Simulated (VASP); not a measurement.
# Band gap of AlAs: cutoff, mesh and cell

How far does the LDA gap of AlAs depend on cutoff, mesh and cell? The starting structure is a measured crystal structure from the Crystallography Open Database. Cell and atoms stay as given unless a step says otherwise.

Main program and level: VASP 6.6.1; Kohn-Sham DFT with plane waves and PAW; LDA.

**1. The starting structure**

It takes space group F-43m (No. 216, cubic). Conventional cell: a = 5.661 Å, b = 5.661 Å, c = 5.661 Å, α = 90.00°, β = 90.00°, γ = 90.00°. As has 4 Al at 2.45 Å nearest. Al has 4 As at 2.45 Å nearest. Farther neighbours are not listed.

**2. Reference bands**

INCAR

```
SYSTEM = AlAs
PREC = Accurate
ENCUT = 350
EDIFF = 1E-06
NELM = 100
ISMEAR = 0
SIGMA = 0.03
LREAL = .FALSE.
ALGO = Normal
GGA = CA
NBANDS = 16
LORBIT = 11
LWAVE = .FALSE.
LCHARG = .FALSE.
KPAR = 4
```

POSCAR

```
AlAs
1.0
    0.0000000000      2.8304000000      2.8304000000
    2.8304000000      0.0000000000      2.8304000000
    2.8304000000      2.8304000000      0.0000000000
As Al
1 1
Direct
    0.7500000000      0.7500000000      0.7500000000
    0.0000000000      0.0000000000      0.0000000000
```

KPOINTS

```
Automatic mesh
0
Gamma
6 6 6
0 0 0
```

KPOINTS_OPT

```
Line mode
10
Line-mode
Reciprocal
  0.00000000   0.00000000   0.00000000 GAMMA
  0.50000000   0.00000000   0.50000000 X

  0.50000000   0.00000000   0.50000000 X
  0.50000000   0.25000000   0.75000000 W

  0.50000000   0.25000000   0.75000000 W
  0.37500000   0.37500000   0.75000000 K

  0.37500000   0.37500000   0.75000000 K
  0.00000000   0.00000000   0.00000000 GAMMA

  0.00000000   0.00000000   0.00000000 GAMMA
  0.50000000   0.50000000   0.50000000 L

  0.50000000   0.50000000   0.50000000 L
  0.62500000   0.25000000   0.62500000 U

  0.62500000   0.25000000   0.62500000 U
  0.50000000   0.25000000   0.75000000 W

  0.50000000   0.25000000   0.75000000 W
  0.50000000   0.50000000   0.50000000 L

  0.50000000   0.50000000   0.50000000 L
  0.37500000   0.37500000   0.75000000 K

  0.62500000   0.25000000   0.62500000 U
  0.50000000   0.00000000   0.50000000 X
```

The projector-augmented-wave data sets are As and Al (LDA family, release 64).

Run with:

```sh
$ mpirun -np 4 vasp_std
```

The program printed:

```text
[banner, memory and clock lines left out]
running    4 mpi-ranks, on    1 nodes
 distrk:  each k-point on    1 cores,    4 groups
 distr:  one band on    1 cores,    1 groups

 POSCAR found type information on POSCAR AsAl
 POSCAR found :  2 types and       2 ions
 LDA part: xc-table for (Slater(with rela. corr.)+CA(PZ))
 , standard interpolation
 POSCAR, INCAR and KPOINTS ok, starting setup
 FFT: planning ... GRIDC
 FFT: planning ... GRID_SOFT
 FFT: planning ... GRID
 WAVECAR not read
 entering main loop
       N       E                     dE             d eps       ncg     rms          rms(c)
DAV:   1     0.875887851382E+01    0.87589E+01   -0.22026E+03   528   0.266E+02
DAV:   2    -0.101233153113E+02   -0.18882E+02   -0.18191E+02   712   0.650E+01
DAV:   3    -0.108161220183E+02   -0.69281E+00   -0.69223E+00   648   0.111E+01
DAV:   4    -0.108199284849E+02   -0.38065E-02   -0.38064E-02   672   0.101E+00
DAV:   5    -0.108199727921E+02   -0.44307E-04   -0.44307E-04   664   0.102E-01    0.338E+00
DAV:   6    -0.105609628848E+02    0.25901E+00   -0.34646E-01   632   0.159E+00    0.193E+00
DAV:   7    -0.105036610777E+02    0.57302E-01   -0.16413E-01   648   0.117E+00    0.649E-01
DAV:   8    -0.105001678544E+02    0.34932E-02   -0.11118E-02   608   0.382E-01    0.742E-02
DAV:   9    -0.105001457149E+02    0.22140E-04   -0.57945E-04   624   0.934E-02    0.510E-02
DAV:  10    -0.105001545462E+02   -0.88313E-05   -0.26017E-05   680   0.189E-02    0.266E-02
DAV:  11    -0.105001573869E+02   -0.28407E-05   -0.16924E-05   640   0.125E-02    0.976E-03
DAV:  12    -0.105001568389E+02    0.54805E-06   -0.11379E-06   432   0.393E-03
   1 F= -.10500157E+02 E0= -.10500157E+02  d E =-.128757E-28
 Start KPOINTS_OPT (optional k-point list driver)
k-point batch [1-16\100]
       N       E                     dE             ncg
DAV:   1     0.215078460170E+03   -0.23454E+04      520
DAV:   2    -0.745476088133E+02   -0.28963E+03      680
DAV:   3    -0.851360276959E+02   -0.10588E+02      648
DAV:   4    -0.851934017460E+02   -0.57374E-01      704
DAV:   5    -0.851940831647E+02   -0.68142E-03      656
DAV:   6    -0.851940953592E+02   -0.12195E-04      736
DAV:   7    -0.851940955794E+02   -0.22015E-06      528
[...]
k-point batch [97-100\100]
       N       E                     dE             ncg
DAV:   1     0.289387092026E+04   -0.93897E+03      128
DAV:   2     0.282111989336E+04   -0.72751E+02      184
DAV:   3     0.281878169956E+04   -0.23382E+01      152
DAV:   4     0.281876828187E+04   -0.13418E-01      184
DAV:   5     0.281876809202E+04   -0.18985E-03      168
DAV:   6     0.281876808826E+04   -0.37521E-05      176
DAV:   7     0.281876808818E+04   -0.78670E-07      176
```

Run time: 7 s. Hardware: 4 MPI ranks of AMD EPYC 7R43, shared host; peak memory 0.4 GiB; 26 s of CPU time.

Lines that name or quote the potential files are left out of all logs, and their timing lines are given in words.

OUTCAR, selected parts (step 2):

```text
ion  position               nearest neighbor table
   1  0.750  0.750  0.750-   2 2.45   2 2.45   2 2.45   2 2.45
   2  0.000  0.000  0.000-   1 2.45   1 2.45   1 2.45   1 2.45

  LATTYP: Found a face centered cubic cell.
 ALAT       =     5.6608000000

 Subroutine GETGRP returns: Found 24 space group operations
 (whereof 24 operations were pure point group operations)

The static configuration has the point symmetry T_d .

 Found     16 irreducible k-points:

   k-points           NKPTS =     16   k-points in BZ     NKDIM =     16   number of bands    NBANDS=     16

   dimension x,y,z NGX =    24 NGY =   24 NGZ =   24
   dimension x,y,z NGXF=    48 NGYF=   48 NGZF=   48

   ENCUT  =  350.0 eV  25.72 Ry    5.07 a.u.   6.11  6.11  6.11*2*pi/ulx,y,z

   NELECT =       8.0000    total number of electrons

 k-points in reciprocal lattice and weights: Automatic mesh
   0.00000000  0.00000000  0.00000000       0.005
   0.16666667  0.00000000  0.00000000       0.037
   0.33333333  0.00000000  0.00000000       0.037
   0.50000000  0.00000000  0.00000000       0.019
   0.16666667  0.16666667  0.00000000       0.028
   0.33333333  0.16666667  0.00000000       0.111
   0.50000000  0.16666667  0.00000000       0.111
  -0.33333333  0.16666667  0.00000000       0.111
  -0.16666667  0.16666667  0.00000000       0.056
[...]
-0.33333333  0.33333333  0.16666667       0.111
  -0.33333333  0.50000000  0.16666667       0.056

 average (electrostatic) potential at core
       1 -52.9918       2 -74.3816

 E-fermi :   4.0172

 k-point     1 :       0.0000    0.0000    0.0000
  band No.  band energies     occupation
      1      -8.1068      2.00000
      2       3.7884      2.00000
      3       3.7884      2.00000
      4       3.7884      2.00000
      5       5.6690      0.00000
      6       8.0294      0.00000
      7       8.0294      0.00000
      8       8.0294      0.00000
      9      12.4099      0.00000
    ...

 k-point     2 :       0.1667    0.0000    0.0000
  band No.  band energies     occupation
      1      -7.8392      2.00000
      2       1.6593      2.00000
      3       3.5245      2.00000
      4       3.5245      2.00000
      5       6.4880      0.00000
      6       8.4641      0.00000
      7       8.4641      0.00000
      8       8.8837      0.00000
      9      12.0024      0.00000
    ...

 k-point     3 :       0.3333    0.0000    0.0000
  band No.  band energies     occupation
      1      -7.1620      2.00000
      2      -0.7349      2.00000
      3       3.1241      2.00000
      4       3.1241      2.00000
      5       6.0350      0.00000
      6       8.6015      0.00000
      7       8.6015      0.00000
      8      11.1424      0.00000
      9      12.7981      0.00000
    ...

  Total       -0.2558163     -0.2558163     -0.2558163      0.0000000      0.0000000     -0.0000000
  in kB       -9.0378544     -9.0378544     -9.0378544      0.0000000      0.0000000     -0.0000000
  external PRESSURE =      -9.0378544 kB  Pullay stress =       0.0000000 kB

  energy-cutoff  :      350.00
  volume of cell :       45.35
      direct lattice vectors                 reciprocal lattice vectors
     0.000000000  2.830400000  2.830400000    -0.176653477  0.176653477  0.176653477
     2.830400000  0.000000000  2.830400000     0.176653477 -0.176653477  0.176653477
     2.830400000  2.830400000  0.000000000     0.176653477  0.176653477 -0.176653477

 POSITION                                       TOTAL-FORCE (eV/Angst)
 -----------------------------------------------------------------------------------
      4.24560      4.24560      4.24560         0.000000      0.000000      0.000000
      0.00000      0.00000      0.00000        -0.000000     -0.000000     -0.000000
 -----------------------------------------------------------------------------------
    total drift:                               -0.000000     -0.000000     -0.000000

  FREE ENERGIE OF THE ION-ELECTRON SYSTEM (eV)
  ---------------------------------------------------
  free  energy   TOTEN  =       -10.5001568389 eV

  energy  without entropy=      -10.5001568389  energy(sigma->0) =      -10.50015684

 total charge
# of ion       s       p       d       tot
------------------------------------------
    1        1.201   1.692   0.024   2.917
    2        0.410   0.376   0.000   0.786
--------------------------------------------------
tot          1.611   2.068   0.024   3.703

[... 3 further parts left out ...]
```

Spin-orbit coupling is off here; it would split degenerate levels.

The reference gap is 1.333 eV.

**3. Bands with cell and atoms relaxed by LDA**

Against step 2 the input has another starting structure. The cell comes from a relaxation at this level, not shown (44.80 Å³).

INCAR is that of step 2.

POSCAR

```
AlAs
1.0
    0.0000000000      2.8189952535      2.8189952535
    2.8189952535      0.0000000000      2.8189952535
    2.8189952535      2.8189952535      0.0000000000
As Al
1 1
Direct
    0.7500000000      0.7500000000      0.7500000000
    0.0000000000      0.0000000000      0.0000000000
```

KPOINTS is that of step 2.

KPOINTS_OPT is that of step 2.

Run with:

```sh
$ mpirun -np 4 vasp_std
```

The program printed:

```text
[... set-up lines as in an earlier step ...]
 entering main loop
       N       E                     dE             d eps       ncg     rms          rms(c)
DAV:   1     0.888612068593E+01    0.88861E+01   -0.22329E+03   512   0.267E+02
DAV:   2    -0.101416351912E+02   -0.19028E+02   -0.18328E+02   720   0.644E+01
DAV:   3    -0.108218505821E+02   -0.68022E+00   -0.67977E+00   640   0.113E+01
DAV:   4    -0.108257268914E+02   -0.38763E-02   -0.38762E-02   704   0.102E+00
[...]
DAV:  10    -0.105016404397E+02   -0.77341E-05   -0.25784E-05   704   0.188E-02    0.270E-02
DAV:  11    -0.105016432562E+02   -0.28165E-05   -0.16916E-05   640   0.125E-02    0.102E-02
DAV:  12    -0.105016426932E+02    0.56302E-06   -0.11275E-06   456   0.391E-03
   1 F= -.10501643E+02 E0= -.10501643E+02  d E =-.450413E-11
 Start KPOINTS_OPT (optional k-point list driver)
k-point batch [1-16\100]
       N       E                     dE             ncg
DAV:   1     0.239736904580E+03   -0.24730E+04      512
DAV:   2    -0.639770924001E+02   -0.30371E+03      680
DAV:   3    -0.752040739228E+02   -0.11227E+02      640
DAV:   4    -0.752639261667E+02   -0.59852E-01      696
DAV:   5    -0.752646784904E+02   -0.75232E-03      680
DAV:   6    -0.752646925140E+02   -0.14024E-04      704
DAV:   7    -0.752646927768E+02   -0.26283E-06      544
[...]
k-point batch [97-100\100]
       N       E                     dE             ncg
DAV:   1     0.276949424842E+04   -0.90943E+03      128
DAV:   2     0.269244007769E+04   -0.77054E+02      184
DAV:   3     0.268999723769E+04   -0.24428E+01      128
DAV:   4     0.268998144762E+04   -0.15790E-01      192
DAV:   5     0.268998120266E+04   -0.24495E-03      128
DAV:   6     0.268998119758E+04   -0.50870E-05      192
DAV:   7     0.268998119747E+04   -0.10651E-06      160
```

Run time: 7.4 s. Hardware: 4 MPI ranks; peak memory 0.41 GiB.

Parts of OUTCAR (step 3):

```text
  Total       -0.0021768     -0.0021768     -0.0021768     -0.0000000      0.0000000     -0.0000000
  in kB       -0.0778415     -0.0778415     -0.0778415     -0.0000000      0.0000000     -0.0000000
  external PRESSURE =      -0.0778415 kB  Pullay stress =       0.0000000 kB

 POSITION                                       TOTAL-FORCE (eV/Angst)
 -----------------------------------------------------------------------------------
      4.22849      4.22849      4.22849         0.000000      0.000000      0.000000
      0.00000      0.00000      0.00000        -0.000000     -0.000000     -0.000000
 -----------------------------------------------------------------------------------
    total drift:                               -0.000000     -0.000000     -0.000000

  FREE ENERGIE OF THE ION-ELECTRON SYSTEM (eV)
  ---------------------------------------------------
  free  energy   TOTEN  =       -10.5016426932 eV

  energy  without entropy=      -10.5016426932  energy(sigma->0) =      -10.50164269

[... 1 part as in an earlier step ...]

[... 2 further parts left out ...]
[key lines of the parts left out:]
E-fermi :   4.0196
```

With cell and atoms relaxed by LDA the gap is 1.313 eV, -0.020 eV from the reference.

**4. Bands with no band path**

Against step 2 the input has no band path (also changed: NBANDS).

INCAR, as its differences from that of step 3:

```diff
@@ -10,3 +10,3 @@
 GGA = CA
-NBANDS = 16
+NBANDS = 10
 LORBIT = 11
```

POSCAR

```
AlAs
1.0
    0.0000000000      2.8304000000      2.8304000000
    2.8304000000      0.0000000000      2.8304000000
    2.8304000000      2.8304000000      0.0000000000
As Al
1 1
Direct
    0.7500000000      0.7500000000      0.7500000000
    0.0000000000      0.0000000000      0.0000000000
```

KPOINTS is that of step 3.

Run with:

```sh
$ mpirun -np 4 vasp_std
```

The program printed:

```text
[... set-up lines as in an earlier step ...]
 entering main loop
       N       E                     dE             d eps       ncg     rms          rms(c)
DAV:   1     0.101136611607E+02    0.10114E+02   -0.25945E+03   320   0.442E+02
DAV:   2    -0.100182203647E+02   -0.20132E+02   -0.19118E+02   426   0.799E+01
DAV:   3    -0.108142568141E+02   -0.79604E+00   -0.79421E+00   384   0.164E+01
DAV:   4    -0.108199076506E+02   -0.56508E-02   -0.56505E-02   360   0.174E+00
[...]
DAV:  10    -0.105001559030E+02   -0.13556E-04   -0.34865E-05   364   0.323E-02    0.104E-02
DAV:  11    -0.105001571450E+02   -0.12420E-05   -0.25991E-06   372   0.921E-03    0.586E-03
DAV:  12    -0.105001568113E+02    0.33365E-06   -0.14868E-06   202   0.502E-03
   1 F= -.10500157E+02 E0= -.10500157E+02  d E =-.612187E-15
```

Wall time 2.2 s (4 MPI ranks); peak memory 0.35 GiB; 5.7 s of CPU time.

OUTCAR, selected parts (step 4):

```text
  Total       -0.2581773     -0.2581773     -0.2581773      0.0000000      0.0000000      0.0000000
  in kB       -9.1212669     -9.1212669     -9.1212669      0.0000000      0.0000000      0.0000000
  external PRESSURE =      -9.1212669 kB  Pullay stress =       0.0000000 kB

 POSITION                                       TOTAL-FORCE (eV/Angst)
 -----------------------------------------------------------------------------------
      4.24560      4.24560      4.24560        -0.000000     -0.000000      0.000000
      0.00000      0.00000      0.00000         0.000000      0.000000     -0.000000
 -----------------------------------------------------------------------------------
    total drift:                               -0.000000     -0.000000     -0.000000

  FREE ENERGIE OF THE ION-ELECTRON SYSTEM (eV)
  ---------------------------------------------------
  free  energy   TOTEN  =       -10.5001568113 eV

  energy  without entropy=      -10.5001568113  energy(sigma->0) =      -10.50015681

[... 1 part as in an earlier step ...]

[... 2 further parts left out ...]
[key lines of the parts left out:]
E-fermi :   3.9435
```

With no band path the gap is 1.333 eV, +0.000 eV from the reference, read on the mesh alone.

**5. Bands with a cutoff of 500 eV**

Against step 2 the input has ENCUT = 500.

INCAR, as its differences from that of step 4:

```diff
@@ -2,3 +2,3 @@
 PREC = Accurate
-ENCUT = 350
+ENCUT = 500
 EDIFF = 1E-06
@@ -10,3 +10,3 @@
 GGA = CA
-NBANDS = 10
+NBANDS = 16
 LORBIT = 11
```

POSCAR is that of step 4.

KPOINTS is that of step 4.

KPOINTS_OPT is that of step 3.

Run with:

```sh
$ mpirun -np 4 vasp_std
```

The program printed:

```text
[... set-up lines as in an earlier step ...]
 entering main loop
       N       E                     dE             d eps       ncg     rms          rms(c)
DAV:   1     0.142031692548E+02    0.14203E+02   -0.28965E+03   512   0.374E+02
DAV:   2    -0.981283131750E+01   -0.24016E+02   -0.22930E+02   720   0.749E+01
DAV:   3    -0.108143891079E+02   -0.10016E+01   -0.10003E+01   616   0.139E+01
DAV:   4    -0.108212286931E+02   -0.68396E-02   -0.68393E-02   688   0.138E+00
[...]
DAV:  10    -0.105012239844E+02   -0.88146E-05   -0.26942E-05   680   0.195E-02    0.263E-02
DAV:  11    -0.105012267569E+02   -0.27725E-05   -0.17200E-05   632   0.126E-02    0.962E-03
DAV:  12    -0.105012262034E+02    0.55347E-06   -0.11601E-06   448   0.406E-03
   1 F= -.10501226E+02 E0= -.10501226E+02  d E =-.143062E-27
 Start KPOINTS_OPT (optional k-point list driver)
k-point batch [1-16\100]
       N       E                     dE             ncg
DAV:   1     0.309756966900E+03   -0.25579E+04      512
DAV:   2    -0.686063062301E+02   -0.37836E+03      672
DAV:   3    -0.851289397752E+02   -0.16523E+02      648
DAV:   4    -0.852341444429E+02   -0.10520E+00      688
DAV:   5    -0.852355997255E+02   -0.14553E-02      664
DAV:   6    -0.852356295450E+02   -0.29819E-04      696
DAV:   7    -0.852356301758E+02   -0.63087E-06      624
[...]
k-point batch [97-100\100]
       N       E                     dE             ncg
DAV:   1     0.344258378335E+04   -0.11139E+04      128
DAV:   2     0.336005621795E+04   -0.82528E+02      168
DAV:   3     0.335742733561E+04   -0.26289E+01      176
DAV:   4     0.335741095841E+04   -0.16377E-01      176
DAV:   5     0.335741072089E+04   -0.23752E-03      176
DAV:   6     0.335741071606E+04   -0.48336E-05      176
DAV:   7     0.335741071595E+04   -0.10565E-06      184
```

Run time: 14 s. Hardware: 4 MPI ranks; peak memory 0.48 GiB.

(Continued in part 2 of 2.)

[Lines on the potential files, build, host, timing and source positions are cut from VASP's logs without a mark.]

[Logs are printed without paths, hosts, clocks, repeated set-up lines and the standing remarks that a program may print on its own settings, such as how far it seeks lower states.]

[Hosts, paths, dates, database ids (printed as entryN), source tags and the programs' standing remarks are cut or masked in the printed files.]
